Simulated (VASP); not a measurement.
# YCu (Amm2) in VASP: further runs

The runs below take YCu through single point, with PBEsol.

Everything below comes from runs of VASP 6.6.1. Logs are shortened: lines on timing, memory, paths and dates and some standing lists are left out, and cuts for length are marked.

## Step 1: The cell of the first run

Symmetry: Amm2, No. 38, orthorhombic system. The conventional cell has a = 3.458 Å, b = 4.891 Å, c = 4.891 Å, α = 90.00°, β = 90.00°, γ = 90.00°. Y (site symmetry mm2) has 8 Cu at 2.82 to 3.17 Å and 6 Y at 3.46 Å within 3.7 Å. Within 3.7 Å of Cu (site symmetry mm2) lie 8 Y at 2.82 to 3.17 Å and 6 Cu at 3.46 Å.

## Step 2: Single point, PBEsol (atom 2 (Cu) moved by (-0.150, -0.150) A along y and z)

INCAR

```
PREC     = Accurate       # precision mode
ENCUT    = 520            # plane-wave cutoff, eV
EDIFF    = 1E-6           # SCF threshold, eV
ISMEAR   = 0              # smearing method
SIGMA    = 0.15           # smearing width, eV
LREAL    = F              # projectors in reciprocal space
LASPH    = T              # aspherical terms in the spheres
NELM     = 100            # most SCF steps
ALGO     = Normal         # electronic algorithm
ISIF     = 2              # what is computed and relaxed
LWAVE    = F              # write WAVECAR
LCHARG   = F              # write CHGCAR
GGA      = PS             # functional
NBANDS   = 18             # bands
```

KPOINTS

```
Automatic mesh
0
Gamma
  14 14 14
```

POSCAR

```
YCu
1.0
    3.4581153900      0.0000000000      0.0000000000
    0.0000000000      3.4581153900      0.0000000000
    0.0000000000      0.0000000000      3.4581153900
Y Cu
1 1
Direct
    0.0000000000      0.0000000000      0.0000000000
    0.5000000000      0.4566237725      0.4566237725
```

Potentials or basis: VASP PAW PBE potentials, release 64 (Y_sv, Cu).

Launch:

```
cat potpaw_PBE.64/Y_sv/POTCAR potpaw_PBE.64/Cu/POTCAR > POTCAR
mpirun -np 1 vasp_std > vasp.out
```

OUTCAR:

```text
PREC = Accurate
   ENCUT = 520
   EDIFF = 1E-6
   ISMEAR = 0
   LREAL = F
   LASPH = T
   NELM = 100
   ISIF = 2
   GGA = PS

 ion  position               nearest neighbor table
   1  0.000  0.000  0.000-   2 2.82   2 2.82   2 3.00   2 3.00   2 3.00   2 3.00   2 3.17   2 3.17

   2  0.500  0.457  0.457-   1 2.82   1 2.82   1 3.00   1 3.00   1 3.00   1 3.00   1 3.17   1 3.17

  LATTYP: Found a simple cubic cell.
 ALAT       =     3.4581153900

  Lattice vectors:

 A1 = (   3.4581153900,   0.0000000000,   0.0000000000)
 A2 = (   0.0000000000,   3.4581153900,   0.0000000000)
 A3 = (   0.0000000000,   0.0000000000,   3.4581153900)

Analysis of symmetry for initial positions (statically):
=====================================================================
 Subroutine PRICEL returns:
 Original cell was already a primitive cell.

 Routine SETGRP: Setting up the symmetry group for a
 simple cubic supercell.

 Subroutine GETGRP returns: Found  4 space group operations
 (whereof  4 operations were pure point group operations)
 out of a pool of 48 trial point group operations.

The static configuration has the point symmetry C_2v.

Analysis of symmetry for dynamics (positions and initial velocities):
=====================================================================
 Subroutine PRICEL returns:
 Original cell was already a primitive cell.

 Routine SETGRP: Setting up the symmetry group for a
 simple cubic supercell.

 Subroutine GETGRP returns: Found  4 space group operations
 (whereof  4 operations were pure point group operations)
 out of a pool of 48 trial point group operations.

The dynamic configuration has the point symmetry C_2v.

 Subroutine INISYM returns: Found  4 space group operations
 (whereof  4 operations are pure point group operations),
 and found     1 'primitive' translations

----------------------------------------------------------------------------------------

                                     Primitive cell

  volume of cell :      41.3541

  direct lattice vectors                    reciprocal lattice vectors
     3.458115390  0.000000000  0.000000000     0.289174850  0.000000000  0.000000000
     0.000000000  3.458115390  0.000000000     0.000000000  0.289174850  0.000000000
     0.000000000  0.000000000  3.458115390     0.000000000  0.000000000  0.289174850

  length of vectors
     3.458115390  3.458115390  3.458115390     0.289174850  0.289174850  0.289174850

  position of ions in fractional coordinates (direct lattice)
     0.000000000  0.000000000  0.000000000
     0.500000000  0.456623773  0.456623773

  ion indices of the primitive-cell ions
   primitive index   ion index
                 1           1
                 2           2

----------------------------------------------------------------------------------------

 KPOINTS: Automatic mesh

Automatic generation of k-mesh.
 Grid dimensions read from file:
 generate k-points for:   14   14   14

 Generating k-lattice:

  Cartesian coordinates                     Fractional coordinates (reciprocal lattice)
     0.020655346  0.000000000  0.000000000     0.071428571  0.000000000  0.000000000
     0.000000000  0.020655346  0.000000000     0.000000000  0.071428571  0.000000000
     0.000000000  0.000000000  0.020655346     0.000000000  0.000000000  0.071428571

  Length of vectors
     0.020655346  0.020655346  0.020655346

  Shift w.r.t. Gamma in fractional coordinates (k-lattice)
     0.000000000  0.000000000  0.000000000

 Subroutine IBZKPT returns following result:
 ===========================================

 Found    456 irreducible k-points:

 Following reciprocal coordinates:
            Coordinates               Weight
  0.000000  0.000000  0.000000      1.000000
  0.071429  0.000000  0.000000      2.000000
  0.000000  0.071429  0.000000      4.000000
  0.142857  0.000000  0.000000      2.000000
  0.000000  0.142857  0.000000      4.000000
  0.214286  0.000000  0.000000      2.000000
[... 16 lines left out ...]
  0.214286  0.071429  0.000000      8.000000
  0.000000  0.214286  0.071429      4.000000
 [... further k-points ...]
   k-points           NKPTS =    456   k-points in BZ     NKDIM =    456   number of bands    NBANDS=     18
   number of dos      NEDOS =    301   number of ions     NIONS =      2
   total plane-waves  NPLWV =  21952
   dimension x,y,z NGX =    28 NGY =   28 NGZ =   28
   dimension x,y,z NGXF=    56 NGYF=   56 NGZF=   56
   ions per type =               1   1
   NGX,Y,Z   is equivalent  to a cutoff of  13.46, 13.46, 13.46 a.u.
   NGXF,Y,Z  is equivalent  to a cutoff of  26.92, 26.92, 26.92 a.u.
 SYSTEM =  unknown system
   PREC   = accura    normal or accurate (medium, high low for compatibility)
   ISTART =      0    job   : 0-new  1-cont  2-samecut
   ICHARG =      2    charge: 1-file 2-atom 10-const
   ISPIN  =      1    spin polarized calculation?
   LNONCOLLINEAR =      F non collinear calculations
   LSORBIT =      F    spin-orbit coupling
   LASPH  =      T    aspherical Exc in radial PAW
   ENCUT  =  520.0 eV  38.22 Ry    6.18 a.u.   6.43  6.43  6.43*2*pi/ulx,y,z
   NELM   =    100;   NELMIN=  2; NELMDL= -5     # of ELM steps
   EDIFF  = 0.1E-05   stopping-criterion for ELM
   LREAL  =      F    real-space projection
   EDIFFG = 0.1E-04   stopping-criterion for IOM
   NSW    =      0    number of steps for IOM
   IBRION =     -1    ionic relax: 0-MD 1-quasi-New 2-CG
   NFREE  =      0    steps in history (QN), initial steepest desc. (CG)
   ISIF   =      2    stress and relaxation
   ISYM   =      2    0-nonsym 1-usesym 2-fastsym
   POTIM  = 0.5000    time-step for ionic-motion
   TEBEG  =    0.0;   TEEND  =   0.0 temperature during run
   PSTRESS=    0.0 pullay stress
   NELECT =      22.0000    total number of electrons
   NUPDOWN=      -1.0000    fix difference up-down
   EMIN   =  10.00;   EMAX   =-10.00  energy-range for DOS
   EFERMI =   0.00;   METHOD = LEGACY
   ISMEAR =     0;   SIGMA  =   0.15  broadening in eV -4-tet -1-fermi 0-gaus
   EFERMI_NEDOS =   21; number of points for ismear=-14 and -15
   IALGO  =     38    algorithm
   IMIX   =      4    mixing-type and parameters
     AMIX     =   0.40;   BMIX     =  1.00
     AMIX_MAG =   1.60;   BMIX_MAG =  1.00
  volume/ion in A,a.u.               =      20.68       139.54
  Fermi-wavevector in a.u.,A,eV,Ry     =   1.326507  2.506735 23.941098  1.759621
  Thomas-Fermi vector in A             =   2.455889
   LORBIT       =      0    0 simple, 1 ext, 2 COOP (PROOUT), +10 PAW based schemes
   GGA     = PS    functional components
   LHFCALC =     F    Hartree Fock is set to
   AEXX    =    0.0000 exact exchange contribution
   IVDW    =     0    specifies the selected vdW correction
   LEPSILON=     F    determine dielectric tensor
   LRPA    =     F    only Hartree local field effects (RPA)
 non-spin polarized calculation
 Gauss-broadening in eV      SIGMA  =   0.15
  energy-cutoff  :      520.00
  volume of cell :       41.35
 maximum number of plane-waves:      1141
 NGX is ok and might be reduce to    28
   NGX = 13   NGY = 13   NGZ = 13

 number of electron      21.9999996 magnetization

 Free energy of the ion-electron system (eV)
  ---------------------------------------------------
  ext. energy  EPLUGINS =         0.00000000
  ---------------------------------------------------
  free energy    TOTEN  =       -11.51633887 eV

  energy without entropy =      -11.50332880  energy(sigma->0) =      -11.50983384

 E-fermi :   4.6269     XC(G=0): -10.8418

 val. band max:        4.6245588940   @ k =   0.1429   0.2857   0.2857
 cond. band min:       4.6319234744   @ k =   0.1429   0.5000   0.5000
 fundamental gap:      0.0073645804
 Fermi energy:         4.6269042856

 k-point     1 :       0.0000    0.0000    0.0000
  band No.  band energies     occupation
      1     -37.9165      2.00000
      2     -17.7477      2.00000
      3     -17.7431      2.00000
      4     -17.7402      2.00000
      5      -1.8843      2.00000
      6       0.9620      2.00000
[... 10 lines left out ...]
     17      10.8369      0.00000
     18      10.8440      0.00000

 k-point     2 :       0.0714    0.0000    0.0000
  band No.  band energies     occupation
      1     -37.9148      2.00000
      2     -17.7673      2.00000
      3     -17.7457      2.00000
      4     -17.7382      2.00000
      5      -1.7981      2.00000
      6       0.9888      2.00000
[... 10 lines left out ...]
     17      11.2698      0.00000
     18      11.3376      0.00000

 k-point     3 :       0.0000    0.0714    0.0000
  band No.  band energies     occupation
      1     -37.9148      2.00000
      2     -17.7686      2.00000
      3     -17.7414      2.00000
      4     -17.7411      2.00000
      5      -1.7985      2.00000
      6       0.9806      2.00000
[... 10 lines left out ...]
     17      11.2109      0.00000
     18      11.2941      0.00000

 k-point     4 :       0.1429    0.0000    0.0000
  band No.  band energies     occupation
      1     -37.9098      2.00000
      2     -17.8344      2.00000
      3     -17.7402      2.00000
      4     -17.7326      2.00000
      5      -1.5454      2.00000
      6       1.0588      2.00000
[... 10 lines left out ...]
     17      12.0742      0.00000
     18      12.1716      0.00000

 k-point     5 :       0.0000    0.1429    0.0000
  band No.  band energies     occupation
      1     -37.9098      2.00000
      2     -17.8350      2.00000
      3     -17.7363      2.00000
      4     -17.7356      2.00000
      5      -1.5472      2.00000
      6       1.0299      2.00000
[... 10 lines left out ...]
     17      12.0544      0.00000
     18      12.0996      0.00000

 k-point     6 :       0.2143    0.0000    0.0000
  band No.  band energies     occupation
      1     -37.9025      2.00000
      2     -17.9296      2.00000
      3     -17.7321      2.00000
      4     -17.7245      2.00000
      5      -1.1429      2.00000
      6       1.1229      2.00000
[... 10 lines left out ...]
     17      12.9468      0.00000
     18      13.0886      0.00000

 k-point     7 :       0.0000    0.2143    0.0000
  band No.  band energies     occupation
      1     -37.9026      2.00000
      2     -17.9298      2.00000
      3     -17.7283      2.00000
      4     -17.7276      2.00000
      5      -1.1468      2.00000
      6       1.1001      2.00000
[... 10 lines left out ...]
     17      12.9810      0.00000
     18      12.9842      0.00000

 k-point     8 :       0.2857    0.0000    0.0000
  band No.  band energies     occupation
      1     -37.8945      2.00000
      2     -18.0330      2.00000
      3     -17.7232      2.00000
      4     -17.7155      2.00000
      5      -0.6150      2.00000
      6       1.1981      2.00000
[... 10 lines left out ...]
     17      13.7351      0.00000
     18      14.0255      0.00000
[... 229 lines left out ...]
     17      11.7995      0.00000
     18      12.4008      0.00000

 k-point    20 :       0.0000    0.1429    0.0714
  band No.  band energies     occupation
      1     -37.9080      2.00000
      2     -17.8333      2.00000
      3     -17.7594      2.00000
      4     -17.7336      2.00000
      5      -1.4655      2.00000
      6       1.0472      2.00000
[... 10 lines left out ...]
     17      11.8103      0.00000
     18      12.3240      0.00000

 k-point    21 :       0.0714    0.0000    0.1429
  band No.  band energies     occupation
      1     -37.9080      2.00000
      2     -17.8329      2.00000
      3     -17.7592      2.00000
      4     -17.7342      2.00000
      5      -1.4655      2.00000
      6       1.0536      2.00000
[... 10 lines left out ...]
     17      11.7477      0.00000
     18      12.3831      0.00000

 k-point    22 :       0.0000   -0.1429    0.0714
  band No.  band energies     occupation
      1     -37.9080      2.00000
      2     -17.8326      2.00000
      3     -17.7600      2.00000
      4     -17.7336      2.00000
      5      -1.4662      2.00000
      6       1.0463      2.00000
[... 10 lines left out ...]
     17      11.8037      0.00000
     18      12.3134      0.00000

 k-point    23 :       0.2143    0.0714    0.0000
  band No.  band energies     occupation
      1     -37.9008      2.00000
      2     -17.9270      2.00000
      3     -17.7521      2.00000
      4     -17.7257      2.00000
      5      -1.0679      2.00000
      6       1.1380      2.00000
[... 10 lines left out ...]
     17      12.6287      0.00000
     18      13.2423      0.00000

 k-point    24 :       0.0000    0.2143    0.0714
  band No.  band energies     occupation
      1     -37.9008      2.00000
      2     -17.9274      2.00000
      3     -17.7513      2.00000
      4     -17.7256      2.00000
      5      -1.0709      2.00000
      6       1.1144      2.00000
[... 10 lines left out ...]
     17      12.6362      0.00000
     18      13.1963      0.00000

 [... further k-points ...]
[... 5 lines left out ...]
  --------------------------------------------------------------------------------------
  -------------------------------------------------------------------------------------
  Total       -0.2770568     -0.3219768     -0.3219768     -0.0000000      0.2144695      0.0000000
  in kB      -10.7339839    -12.4743143    -12.4743143     -0.0000000      8.3091716      0.0000000
  external PRESSURE =     -11.8942042 kB  Pullay stress =       0.0000000 kB

 VOLUME and BASIS-vectors are now :
 -----------------------------------------------------------------------------
  energy-cutoff  :      520.00
  volume of cell :       41.35
      direct lattice vectors                 reciprocal lattice vectors
     3.458115390  0.000000000  0.000000000     0.289174850  0.000000000  0.000000000
     0.000000000  3.458115390  0.000000000     0.000000000  0.289174850  0.000000000
     0.000000000  0.000000000  3.458115390     0.000000000  0.000000000  0.289174850

 POSITION                                       TOTAL-FORCE (eV/Angst)
 -----------------------------------------------------------------------------------
      0.00000      0.00000      0.00000         0.000000     -0.417063     -0.417063
      1.72906      1.57906      1.57906         0.000000      0.417063      0.417063
 -----------------------------------------------------------------------------------
    total drift:                                0.000000      0.000313      0.000308

  FREE ENERGIE OF THE ION-ELECTRON SYSTEM (eV)
  ---------------------------------------------------
  free  energy   TOTEN  =       -11.5163388723 eV

  energy  without entropy=      -11.5033288023  energy(sigma->0) =      -11.50983384
```

Wall time 3 min (1 thread of Intel Xeon 6975P-C (Granite Rapids), shared host); peak memory 0.5 GiB.

Results:

```yaml
Free_energy: -11.5163 eV
Pressure: -1.2 GPa
Largest_force: 0.590 eV/Å
Band_gap_on_the_k_mesh: zero (band 11 reaches 5.19 eV, above the bottom of band 12 at 3.00 eV)
```

Forces on the atoms (eV/Å):
```
Y    0.000 -0.417 -0.417
Cu   0.000  0.417  0.417
```

Stress tensor (GPa, compression positive):
```
-1.07  0.00  0.00
 0.00 -1.25  0.83
 0.00  0.83 -1.25
```

Caveat: the cell differs from its parent crystal (atom 2 (Cu) moved by (-0.150, -0.150) A along y and z); the PAW data sets were made with another functional, which shifts forces and pressure a little.

(Part 1 of 2 ends here.)
